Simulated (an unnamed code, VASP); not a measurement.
# Cross-check of PbC2 between VASP and the unnamed code, part 2 of 2

Wanted: the spread between two codes on one cell, functional and k mesh. The cell is invented: As first built, before any earlier steps moved the atoms (in the runner's words): it takes the CaC2 structure with some of its atoms replaced by other elements, volume scaled by an estimate. It may not be a known or stable phase. The cell is taken from a series of VASP runs on this material, whose earlier steps may have relaxed, scaled or displaced it; both programs get it as it stands.

VASP 6.6.1 and the unnamed code.

So far: The starting structure; the unnamed code: band structure, r2SCAN-EpsX with an exact-exchange share of 0.14.

**3. VASP: band structure, r2SCAN-EpsX with an exact-exchange share of 0.14**

Level of this step: r2SCAN-EpsX, exact-exchange share 1/7.131; plane waves and PAW (Pb_d, C); invented cell (VASP).

The same cell, functional, mesh and smearing now go to VASP, with its own data sets and cutoff.

Lines of VASP's logs that name or quote its potential files are left out.

The run reads the wave functions of an earlier VASP run, which isn't shown here.

Contents of INCAR:

```
SYSTEM = PbC2
PREC = Accurate
ENCUT = 520
EDIFF = 1E-06
NELM = 100
ISMEAR = 0
SIGMA = 0.02
LREAL = .FALSE.
ALGO = Normal
LHFCALC = .TRUE.
AEXX = 0.14
METAGGA = R2SCAN
LASPH = .TRUE.
PRECFOCK = Fast
HFRCUT = -1
LORBIT = 11
LWAVE = .FALSE.
LCHARG = .FALSE.
KPAR = 4
```

Contents of POSCAR:

```
PbC2
1.0
   -2.0641848795      2.0641848795      3.3773085415
    2.0641848795     -2.0641848795      3.3773085415
    2.0641848795      2.0641848795     -3.3773085415
Pb C
1 2
Direct
    0.0000000000      0.0000000000      0.0000000000
    0.5940435273      0.5940435273      0.0000000000
    0.4059564727      0.4059564727      0.0000000000
```

Contents of KPOINTS:

```
Automatic mesh
0
Gamma
5 5 5
0 0 0
```

Contents of KPOINTS_OPT:

```
Line mode
6
Line-mode
Reciprocal
  0.00000000   0.00000000   0.00000000 GAMMA
  0.00000000   0.00000000   0.50000000 X

  0.00000000   0.00000000   0.50000000 X
 -0.18677800   0.18677800   0.50000000 Y

 -0.18677800   0.18677800   0.50000000 Y
 -0.34338900   0.34338900   0.34338900 S

 -0.34338900   0.34338900   0.34338900 S
  0.00000000   0.00000000   0.00000000 GAMMA

  0.00000000   0.00000000   0.00000000 GAMMA
  0.50000000   0.50000000  -0.50000000 Z

  0.50000000   0.50000000  -0.50000000 Z
  0.34338900   0.65661100  -0.34338900 S1

  0.34338900   0.65661100  -0.34338900 S1
  0.00000000   0.50000000   0.00000000 N

  0.00000000   0.50000000   0.00000000 N
  0.25000000   0.25000000   0.25000000 P

  0.25000000   0.25000000   0.25000000 P
  0.50000000   0.50000000  -0.18677800 Y1

  0.50000000   0.50000000  -0.18677800 Y1
  0.50000000   0.50000000  -0.50000000 Z

  0.00000000   0.00000000   0.50000000 X
  0.25000000   0.25000000   0.25000000 P
```

The projector-augmented-wave data sets are Pb_d and C (PBE family, release 64).

On the command line:

```console
mpirun -np 4 vasp_std
```

Numbers of over 12 decimals in the logs are rounded to 6 here.

The program printed:

```text
[banner, memory and clock lines left out]
running    4 mpi-ranks, on    1 nodes
 distrk:  each k-point on    1 cores,    4 groups
 distr:  one band on    1 cores,    1 groups

 POSCAR found type information on POSCAR PbC
 POSCAR found :  2 types and       3 ions
|                                                                             |
|               ----> ADVICE to this user running VASP <----                  |
|                                                                             |
|     You enforced a specific xc type in the INCAR file but a different       |
|     [... a line on the potential file left out ...]
|     I HOPE YOU KNOW WHAT YOU ARE DOING!                                     |
|                                                                             |

 LDA part: xc-table for (None), standard interpolation
 found WAVECAR, reading the header
 POSCAR, INCAR and KPOINTS ok, starting setup
 FFT: planning ... GRIDC
 FFT: planning ... GRID_SOFT
 FFT: planning ... GRID
 HFRCUT set to (new)   11.976128
 reading WAVECAR
 the WAVECAR file was read successfully
 initial charge from wavefunction
 entering main loop
       N       E                     dE             d eps       ncg     rms          rms(c)
DAV:   1    -0.677855877306E+02   -0.67786E+02   -0.74023E-01   589   0.110E+01    0.844E-01
DAV:   2    -0.677894518923E+02   -0.38642E-02   -0.32213E-02   743   0.167E+00    0.504E-01
DAV:   3    -0.677894703721E+02   -0.18480E-04   -0.22020E-03   849   0.617E-01    0.295E-01
DAV:   4    -0.677894669101E+02    0.34620E-05   -0.31498E-04   799   0.228E-01    0.178E-01
DAV:   5    -0.677894901357E+02   -0.23226E-04   -0.95669E-05   717   0.116E-01    0.108E-01
DAV:   6    -0.677895071673E+02   -0.17032E-04   -0.22520E-05   632   0.599E-02    0.648E-02
DAV:   7    -0.677895161141E+02   -0.89467E-05   -0.75091E-06   589   0.337E-02    0.390E-02
DAV:   8    -0.677895205606E+02   -0.44465E-05   -0.30965E-06   582   0.203E-02    0.235E-02
DAV:   9    -0.677895226668E+02   -0.21062E-05   -0.11679E-06   340   0.125E-02    0.143E-02
DAV:  10    -0.677895236405E+02   -0.97372E-06   -0.74590E-07   291   0.956E-03
   1 F= -.67789524E+02 E0= -.67789524E+02  d E =-.128651E-16
 Start KPOINTS_OPT (optional k-point list driver)
k-point batch [1-18\66]
       N       E                     dE             ncg
DAV:   1     0.562605020308E+03   -0.10410E+05      548
DAV:   2    -0.290797291627E+04   -0.34706E+04      638
DAV:   3    -0.322135577508E+04   -0.31338E+03      666
DAV:   4    -0.323302782704E+04   -0.11672E+02      713
DAV:   5    -0.323330804119E+04   -0.28021E+00      803
DAV:   6    -0.323332199604E+04   -0.13955E-01      883
DAV:   7    -0.323332214719E+04   -0.15116E-03      788
DAV:   8    -0.323332214876E+04   -0.15668E-05      623
DAV:   9    -0.323332214900E+04   -0.23598E-06      620
[...]
k-point batch [55-66\66]
       N       E                     dE             ncg
DAV:   1     0.485671201700E+04   -0.83628E+04      360
DAV:   2     0.256442082669E+04   -0.22923E+04      423
DAV:   3     0.235233674931E+04   -0.21208E+03      402
DAV:   4     0.234329102313E+04   -0.90457E+01      488
DAV:   5     0.234303752113E+04   -0.25350E+00      576
DAV:   6     0.234303036019E+04   -0.71609E-02      576
DAV:   7     0.234303028258E+04   -0.77605E-04      576
DAV:   8     0.234303028172E+04   -0.86527E-06      440
```

From OUTCAR (step 3):

```text
ion  position               nearest neighbor table
   1  0.000  0.000  0.000-   2 2.74   3 2.74   2 2.99   3 2.99   2 2.99   2 2.99   2 2.99   3 2.99
                             3 2.99   3 2.99
   2  0.594  0.594  0.000-   3 1.27   1 2.74   1 2.99   1 2.99   1 2.99   1 2.99
   3  0.406  0.406  0.000-   2 1.27   1 2.74   1 2.99   1 2.99   1 2.99   1 2.99

  LATTYP: Found a body centered tetragonal cell.
 ALAT       =     4.1283697590
 C/A-ratio  =     1.6361463428

 Subroutine GETGRP returns: Found 16 space group operations
 (whereof 16 operations were pure point group operations)

The static configuration has the point symmetry D_4h.

 Found     18 irreducible k-points:

   k-points           NKPTS =     18   k-points in BZ     NKDIM =    125   number of bands    NBANDS=     15

   dimension x,y,z NGX =    36 NGY =   36 NGZ =   36
   dimension x,y,z NGXF=    72 NGYF=   72 NGZF=   72

   ENCUT  =  520.0 eV  38.22 Ry    6.18 a.u.   8.30  8.30  8.30*2*pi/ulx,y,z

   NELECT =      22.0000    total number of electrons

 k-points in reciprocal lattice and weights: Automatic mesh
   0.00000000  0.00000000  0.00000000       0.008
   0.20000000  0.00000000  0.00000000       0.064
   0.40000000  0.00000000 -0.00000000       0.064
   0.20000000  0.20000000  0.00000000       0.064
   0.40000000  0.20000000 -0.00000000       0.128
  -0.40000000  0.20000000  0.00000000       0.128
  -0.20000000  0.20000000  0.00000000       0.032
   0.40000000  0.40000000 -0.00000000       0.064
  -0.40000000  0.40000000  0.00000000       0.032
[...]
-0.40000000  0.40000000  0.40000000       0.032
  -0.40000000 -0.40000000  0.40000000       0.016

  exchange ACFDT corr.  =         0.00000000  see jH, gK, PRB 81, 115126

 average (electrostatic) potential at core
       1 -94.8727       2 -49.3168       3 -49.3168

 E-fermi :   3.0751

 k-point     1 :       0.0000    0.0000    0.0000
  band No.  band energies     occupation
    ...
      7      -4.9157      2.00000
      8      -1.2795      2.00000
      9       0.5563      2.00000
     10       0.5563      2.00000
     11       2.8880      2.00000
     12       8.0891      0.00000
     13       8.2415      0.00000
     14       8.2415      0.00000
     15       9.8970      0.00000

 k-point     2 :       0.2000    0.0000    0.0000
  band No.  band energies     occupation
    ...
      7      -5.2048      2.00000
      8      -1.2011      2.00000
      9       0.5228      2.00000
     10       0.6502      2.00000
     11       2.3837      2.00000
     12       7.3254      0.00000
     13       8.1162      0.00000
     14       8.1766      0.00000
     15       9.5205      0.00000

 k-point     3 :       0.4000    0.0000   -0.0000
  band No.  band energies     occupation
    ...
      7      -5.6579      2.00000
      8      -0.9985      2.00000
      9      -0.0682      2.00000
     10       0.8328      2.00000
     11       2.3116      2.00000
     12       6.1626      0.00000
     13       7.3539      0.00000
     14       7.5459      0.00000
     15      10.1091      0.00000

  energy-cutoff  :      520.00
  volume of cell :       57.56
      direct lattice vectors                 reciprocal lattice vectors
    -2.064184879  2.064184879  3.377308542     0.000000000  0.242226365  0.148046882
     2.064184879 -2.064184879  3.377308542     0.242226365  0.000000000  0.148046882
     2.064184879  2.064184879 -3.377308542     0.242226365  0.242226365  0.000000000

 POSITION                                       TOTAL-FORCE (eV/Angst)
 -----------------------------------------------------------------------------------
      0.00000      0.00000      0.00000        -0.000000     -0.000000      0.000000
      0.00000      0.00000      4.01254         0.000000      0.000000     -0.900590
      0.00000      0.00000      2.74208        -0.000000     -0.000000      0.900590
 -----------------------------------------------------------------------------------
    total drift:                                0.000001      0.000000     -0.000000

  FREE ENERGIE OF THE ION-ELECTRON SYSTEM (eV)
  ---------------------------------------------------
  free  energy   TOTEN  =       -67.7895236405 eV

  energy  without entropy=      -67.7895236405  energy(sigma->0) =      -67.78952364

 total charge
# of ion       s       p       d       tot
------------------------------------------
    1        1.543   0.380   9.842  11.764
    2        0.954   1.517   0.000   2.471
    3        0.954   1.517   0.000   2.471
--------------------------------------------------
tot          3.451   3.413   9.842  16.706

[... 3 further parts left out ...]
```

**4. Comparison**

Known differences besides the potentials themselves: exact exchange at q = 0 is treated differently, which shows on coarse meshes; VASP keeps PBE cores, the unnamed code makes them for the functional; the cutoff is 500 eV in the unnamed code and 520 eV in VASP; VASP takes a coarser grid for exact exchange (PRECFOCK = Fast). Total energies have different zeros and are not compared.

Compared:

```
                     quantity  unnamed  VASP  difference
gap over the path points (eV)   2.755  2.763      -0.009
```

Forces (eV/Å; atoms numbered as in POSCAR):

| atom | unnamed code x, y, z | VASP x, y, z |
| --- | --- | --- |
| Pb1 | 0.000, 0.000, 0.000 | 0.000, 0.000, 0.000 |
| C2 | 0.000, 0.000, -1.071 | 0.000, 0.000, -0.901 |
| C3 | 0.000, 0.000, 1.071 | 0.000, 0.000, 0.901 |

Levels at points of the path, from each program's valence-band top (eV; 4 filled, then empty):

```csv
k (reciprocal lattice),unnamed code,VASP
0.000 0.000 0.000,-4.44 -2.59 -2.59 -0.26 4.95 5.09,-4.42 -2.59 -2.59 -0.25 4.95 5.10
0.000 0.000 0.500,-5.45 -4.95 -3.67 -0.71 3.19 6.04,-5.43 -4.94 -3.66 -0.71 3.20 6.05
-0.187 0.187 0.500,-5.99 -4.53 -2.24 -0.69 3.77 4.45,-5.98 -4.52 -2.24 -0.69 3.78 4.45
-0.343 0.343 0.343,-6.41 -2.83 -2.08 -1.29 4.47 4.51,-6.40 -2.83 -2.08 -1.29 4.47 4.52
-0.137 0.137 0.137,-4.82 -2.32 -2.30 0.00 3.57 4.13,-4.81 -2.31 -2.30 0.00 3.58 4.14
0.000 0.000 0.000,-4.44 -2.59 -2.59 -0.26 4.95 5.09,-4.42 -2.59 -2.59 -0.25 4.95 5.10
0.500 0.500 -0.500,-7.01 -3.44 -3.44 -0.95 6.45 6.79,-7.00 -3.44 -3.44 -0.95 6.46 6.80
0.343 0.657 -0.343,-6.41 -2.83 -2.08 -1.29 4.47 4.51,-6.40 -2.83 -2.08 -1.29 4.47 4.52
0.000 0.500 0.000,-4.07 -3.40 -2.28 -0.77 2.75 4.05,-4.07 -3.39 -2.27 -0.77 2.76 4.05
0.250 0.250 0.250,-4.38 -4.38 -3.53 -2.83 4.48 4.48,-4.37 -4.37 -3.52 -2.83 4.49 4.49
```

The forces differ by 80 meV/Å r.m.s., which is 18.9 % of the r.m.s. force of 0.42 eV/Å (both taken over all components). Among the levels compared at these points, filled levels agree within 16 meV and empty ones within 13 meV.

**5. Further runs**

Further runs change the set-up of one program: the unnamed code's method, potentials or start, or VASP's data sets, cutoff or form of LDA. The table gives the unnamed code less VASP for each quantity, since a change that brings one quantity closer may part another.

```
                                        run  r.m.s. force difference (meV/Å)  gap over the path points (eV)
                                   as above                               80                        -0.0088
                       cores kept as stored                               96                        -0.0077
   unnamed's larger PAW set (cutoff 800 eV)                               82                        -0.0013
norm-conserving potentials (cutoff 1200 eV)                               87                         -0.029
```

Wall times of the further runs, in the table's order: the unnamed code 30 s, the unnamed code 2.3 min and the unnamed code 98 s, on 4 threads of Intel Xeon 6975P-C (Granite Rapids), shared host.

**6. Results**

```yaml
r_m_s_force_difference_band_structure_r2scan_epsx_with_an_exact_exchange_share_of_0p14: 19 % of the r.m.s. force
```

**Reading.** The r.m.s. force difference is 19 % of the r.m.s. force (band structure, r2SCAN-EpsX with an exact-exchange share of 0.14), beyond the 3 % picked in this series as the mark of a large difference. Band structure, r2SCAN-EpsX with an exact-exchange share of 0.14, the unnamed code's larger PAW set (cutoff 800 eV): the difference in gap over the path points goes from -0.0088 to -0.0013 eV. Band structure, r2SCAN-EpsX with an exact-exchange share of 0.14, norm-conserving potentials (cutoff 1200 eV): the difference in gap over the path points goes from -0.0088 to -0.029 eV. How closely two codes agree says nothing of how well the functional describes the real material.

[Lines on the potential files, build, host, timing and source positions are cut from VASP's logs without a mark.]

[Logs are printed without paths, hosts, clocks, repeated set-up lines and the standing remarks that a program may print on its own settings, such as how far it seeks lower states.]

[Hosts, paths, dates, database ids (printed as entryN), source tags and the programs' standing remarks are cut or masked in the printed files.]
